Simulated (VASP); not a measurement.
# PIr2 (Fm-3m) in VASP: notebook, part 2 of 2

VASP 6.6.1.

## 4. Single point, PBEsol (15.38 Å³/atom)

This run uses another cell than the first one, of 15.38 Å³/atom.

INCAR reads:

```
PREC     = Accurate       # precision mode
ENCUT    = 500            # plane-wave cutoff, eV
EDIFF    = 1E-6           # SCF threshold, eV
ISMEAR   = 0              # smearing method
SIGMA    = 0.1            # smearing width, eV
LREAL    = F              # projectors in reciprocal space
LASPH    = T              # aspherical terms in the spheres
NELM     = 120            # most SCF steps
ALGO     = Normal         # electronic algorithm
ISIF     = 2              # what is computed and relaxed
LWAVE    = F              # write WAVECAR
LCHARG   = F              # write CHGCAR
GGA      = PS             # functional
NBANDS   = 18             # bands
GGA_COMPAT= F
```

KPOINTS reads:

```
regular mesh
0
Gamma
  14 14 14
```

POSCAR reads:

```
PIr2
1.0
    0.0000000000      2.8468682256      2.8468682256
    2.8468682256      0.0000000000      2.8468682256
    2.8468682256      2.8468682256      0.0000000000
P Ir
1 2
Direct
    0.0000000000      0.0000000000      0.0000000000
    0.2500000000      0.2500000000      0.2500000000
    0.7500000000      0.7500000000      0.7500000000
```

Potentials or basis: VASP PAW PBE potentials, release 64 (P, Ir).

Launch:

```console
> cat potpaw_PBE.64/P/POTCAR potpaw_PBE.64/Ir/POTCAR > POTCAR
> mpirun -np 1 vasp_std > vasp.out
```

OUTCAR:

```text
PREC = Accurate
   ENCUT = 500
   EDIFF = 1E-6
   ISMEAR = 0
   LREAL = F
   LASPH = T
   NELM = 120
   ISIF = 2
   GGA = PS

 ion  position               nearest neighbor table
   1  0.000  0.000  0.000-   3 2.47   3 2.47   3 2.47   2 2.47   3 2.47   2 2.47   2 2.47   2 2.47

   2  0.250  0.250  0.250-   1 2.47   1 2.47   1 2.47   1 2.47   3 2.85   3 2.85   3 2.85   3 2.85
                             3 2.85   3 2.85
   3  0.750  0.750  0.750-   1 2.47   1 2.47   1 2.47   1 2.47   2 2.85   2 2.85   2 2.85   2 2.85
                             2 2.85   2 2.85

  LATTYP: Found a face centered cubic cell.
 ALAT       =     5.6937364512

  Lattice vectors:

 A1 = (   0.0000000000,   2.8468682256,   2.8468682256)
 A2 = (   2.8468682256,   0.0000000000,   2.8468682256)
 A3 = (   2.8468682256,   2.8468682256,   0.0000000000)

Analysis of symmetry for initial positions (statically):
=====================================================================
 Subroutine PRICEL returns:
 Original cell was already a primitive cell.

 Routine SETGRP: Setting up the symmetry group for a
 face centered cubic supercell.

 Subroutine GETGRP returns: Found 48 space group operations
 (whereof 48 operations were pure point group operations)
 out of a pool of 48 trial point group operations.

The static configuration has the point symmetry O_h .

Analysis of symmetry for dynamics (positions and initial velocities):
=====================================================================
 Subroutine PRICEL returns:
 Original cell was already a primitive cell.

 Routine SETGRP: Setting up the symmetry group for a
 face centered cubic supercell.

 Subroutine GETGRP returns: Found 48 space group operations
 (whereof 48 operations were pure point group operations)
 out of a pool of 48 trial point group operations.

The dynamic configuration has the point symmetry O_h .

 Subroutine INISYM returns: Found 48 space group operations
 (whereof 48 operations are pure point group operations),
 and found     1 'primitive' translations

----------------------------------------------------------------------------------------

                                     Primitive cell

  volume of cell :      46.1458

  direct lattice vectors                    reciprocal lattice vectors
     0.000000000  2.846868226  2.846868226    -0.175631592  0.175631592  0.175631592
     2.846868226  0.000000000  2.846868226     0.175631592 -0.175631592  0.175631592
     2.846868226  2.846868226  0.000000000     0.175631592  0.175631592 -0.175631592

  length of vectors
     4.026079655  4.026079655  4.026079655     0.304202842  0.304202842  0.304202842

  position of ions in fractional coordinates (direct lattice)
     0.000000000  0.000000000  0.000000000
     0.250000000  0.250000000  0.250000000
     0.750000000  0.750000000  0.750000000

  ion indices of the primitive-cell ions
   primitive index   ion index
                 1           1
                 2           2
                 3           3

----------------------------------------------------------------------------------------

 KPOINTS: regular mesh

Automatic generation of k-mesh.
 Grid dimensions read from file:
 generate k-points for:   14   14   14

 Generating k-lattice:

  Cartesian coordinates                     Fractional coordinates (reciprocal lattice)
    -0.012545114  0.012545114  0.012545114     0.071428571  0.000000000  0.000000000
     0.012545114 -0.012545114  0.012545114     0.000000000  0.071428571  0.000000000
     0.012545114  0.012545114 -0.012545114     0.000000000  0.000000000  0.071428571

  Length of vectors
     0.021728774  0.021728774  0.021728774

  Shift w.r.t. Gamma in fractional coordinates (k-lattice)
     0.000000000  0.000000000  0.000000000

 Subroutine IBZKPT returns following result:
 ===========================================

 Found    104 irreducible k-points:

 Following reciprocal coordinates:
            Coordinates               Weight
  0.000000  0.000000  0.000000      1.000000
  0.071429  0.000000  0.000000      8.000000
  0.142857  0.000000  0.000000      8.000000
  0.214286  0.000000  0.000000      8.000000
  0.285714  0.000000  0.000000      8.000000
  0.357143  0.000000  0.000000      8.000000
[... 16 lines left out ...]
  0.214286  0.142857  0.000000     24.000000
  0.285714  0.142857  0.000000     24.000000
 [... further k-points ...]
   k-points           NKPTS =    104   k-points in BZ     NKDIM =    104   number of bands    NBANDS=     18
   number of dos      NEDOS =    301   number of ions     NIONS =      3
   total plane-waves  NPLWV =  27000
   dimension x,y,z NGX =    30 NGY =   30 NGZ =   30
   dimension x,y,z NGXF=    60 NGYF=   60 NGZF=   60
   ions per type =               1   2
   NGX,Y,Z   is equivalent  to a cutoff of  12.39, 12.39, 12.39 a.u.
   NGXF,Y,Z  is equivalent  to a cutoff of  24.78, 24.78, 24.78 a.u.
 SYSTEM =  unknown system
   PREC   = accura    normal or accurate (medium, high low for compatibility)
   ISTART =      0    job   : 0-new  1-cont  2-samecut
   ICHARG =      2    charge: 1-file 2-atom 10-const
   ISPIN  =      1    spin polarized calculation?
   LNONCOLLINEAR =      F non collinear calculations
   LSORBIT =      F    spin-orbit coupling
   LASPH  =      T    aspherical Exc in radial PAW
   ENCUT  =  500.0 eV  36.75 Ry    6.06 a.u.   7.34  7.34  7.34*2*pi/ulx,y,z
   NELM   =    120;   NELMIN=  2; NELMDL= -5     # of ELM steps
   EDIFF  = 0.1E-05   stopping-criterion for ELM
   LREAL  =      F    real-space projection
   EDIFFG = 0.1E-04   stopping-criterion for IOM
   NSW    =      0    number of steps for IOM
   IBRION =     -1    ionic relax: 0-MD 1-quasi-New 2-CG
   NFREE  =      0    steps in history (QN), initial steepest desc. (CG)
   ISIF   =      2    stress and relaxation
   ISYM   =      2    0-nonsym 1-usesym 2-fastsym
   POTIM  = 0.5000    time-step for ionic-motion
   TEBEG  =    0.0;   TEEND  =   0.0 temperature during run
   PSTRESS=    0.0 pullay stress
   NELECT =      23.0000    total number of electrons
   NUPDOWN=      -1.0000    fix difference up-down
   EMIN   =  10.00;   EMAX   =-10.00  energy-range for DOS
   EFERMI =   0.00;   METHOD = LEGACY
   ISMEAR =     0;   SIGMA  =   0.10  broadening in eV -4-tet -1-fermi 0-gaus
   EFERMI_NEDOS =   21; number of points for ismear=-14 and -15
   IALGO  =     38    algorithm
   IMIX   =      4    mixing-type and parameters
     AMIX     =   0.40;   BMIX     =  1.00
     AMIX_MAG =   1.60;   BMIX_MAG =  1.00
  volume/ion in A,a.u.               =      15.38       103.80
  Fermi-wavevector in a.u.,A,eV,Ry     =   1.297996  2.452857 22.923015  1.684794
  Thomas-Fermi vector in A             =   2.429353
   LORBIT       =      0    0 simple, 1 ext, 2 COOP (PROOUT), +10 PAW based schemes
   GGA     = PS    functional components
   LHFCALC =     F    Hartree Fock is set to
   AEXX    =    0.0000 exact exchange contribution
   IVDW    =     0    specifies the selected vdW correction
   LEPSILON=     F    determine dielectric tensor
   LRPA    =     F    only Hartree local field effects (RPA)
 non-spin polarized calculation
 Gauss-broadening in eV      SIGMA  =   0.10
  energy-cutoff  :      500.00
  volume of cell :       46.15
 maximum number of plane-waves:      1211
 NGX is ok and might be reduce to    30
   NGX = 15   NGY = 15   NGZ = 15

 number of electron      23.0000002 magnetization

 Free energy of the ion-electron system (eV)
  ---------------------------------------------------
  ext. energy  EPLUGINS =         0.00000000
  ---------------------------------------------------
  free energy    TOTEN  =       -26.46519348 eV

  energy without entropy =      -26.46129693  energy(sigma->0) =      -26.46324520

 E-fermi :   8.5466     XC(G=0): -12.6343

 val. band max:        8.5437430541   @ k =  -0.1429   0.0714   0.0000
 cond. band min:       8.5760231376   @ k =   0.5000   0.3571   0.1429
 fundamental gap:      0.0322800835
 Fermi energy:         8.5465645606

 k-point     1 :       0.0000    0.0000    0.0000
  band No.  band energies     occupation
      1      -5.2122      2.00000
      2       1.6947      2.00000
      3       1.6947      2.00000
      4       1.6947      2.00000
      5       3.2828      2.00000
      6       3.2828      2.00000
[... 481 lines left out ...]
      5       3.7476      2.00000
      6       4.1213      2.00000
[... 10 lines left out ...]
     17      15.5519      0.00000
     18      15.6053      0.00000

 [... further k-points ...]

------------------------ aborting loop because EDIFF is reached ----------------------------------------

  FORCE on cell =-STRESS in cart. coord.  units (eV):
  Direction    XX          YY          ZZ          XY          YZ          ZX
  --------------------------------------------------------------------------------------
  -------------------------------------------------------------------------------------
  Total       -5.9119739     -5.9119739     -5.9119739     -0.0000000     -0.0000000      0.0000000
  in kB     -205.2631532   -205.2631532   -205.2631532     -0.0000000     -0.0000000      0.0000000
  external PRESSURE =    -205.2631532 kB  Pullay stress =       0.0000000 kB

 VOLUME and BASIS-vectors are now :
 -----------------------------------------------------------------------------
  energy-cutoff  :      500.00
  volume of cell :       46.15
      direct lattice vectors                 reciprocal lattice vectors
     0.000000000  2.846868226  2.846868226    -0.175631592  0.175631592  0.175631592
     2.846868226  0.000000000  2.846868226     0.175631592 -0.175631592  0.175631592
     2.846868226  2.846868226  0.000000000     0.175631592  0.175631592 -0.175631592

 POSITION                                       TOTAL-FORCE (eV/Angst)
 -----------------------------------------------------------------------------------
      0.00000      0.00000      0.00000         0.000000      0.000000     -0.000000
      1.42343      1.42343      1.42343        -0.000000     -0.000000     -0.000000
      4.27030      4.27030      4.27030         0.000000     -0.000000      0.000000
 -----------------------------------------------------------------------------------
    total drift:                               -0.000000      0.000000      0.000000

  FREE ENERGIE OF THE ION-ELECTRON SYSTEM (eV)
  ---------------------------------------------------
  free  energy   TOTEN  =       -26.4651934753 eV

  energy  without entropy=      -26.4612969307  energy(sigma->0) =      -26.46324520
```

Wall time 2.4 min (1 thread of Intel Xeon 8481C, shared host); peak memory 0.23 GiB.

Results:

```
Free energy            : -26.4652 eV
Pressure               : -20.5 GPa
Band gap on the k mesh : zero (an odd number of electrons rules out a gap without spin polarisation)
```

Caveat: the cell stands under tension; the PAW data sets were made with another functional, which shifts forces and pressure a little; spin-orbit coupling is left out, which moves the levels of the heavy elements.

## 5. The runs side by side

```csv
cell,gap on the mesh (eV),pressure (GPa)
"a = 3.989 Å, angles 60.0°, 3 atoms",none,-14.5
"a = 3.832 Å, angles 60.0°, 3 atoms",none,23.8
"a = 4.026 Å, angles 60.0°, 3 atoms",none,-20.5
```

Alike in all rows: task single point; level PBEsol; potentials or basis VASP PAW PBE potentials, release 64 (P, Ir); no spin polarisation; k mesh 14 × 14 × 14; cutoff (eV) 500; smearing gaussian 0.1 eV.

Caveats: the PAW data sets were made with another functional, which shifts forces and pressure a little; spin-orbit coupling is left out, which moves the levels of the heavy elements; the cell stands under tension (at least some runs); the cell stands under pressure (at least some runs).

Absolute energies hang on the potentials; compare differences alone.

The gap in the log of VASP goes by the Fermi energy; the results here count the filled bands.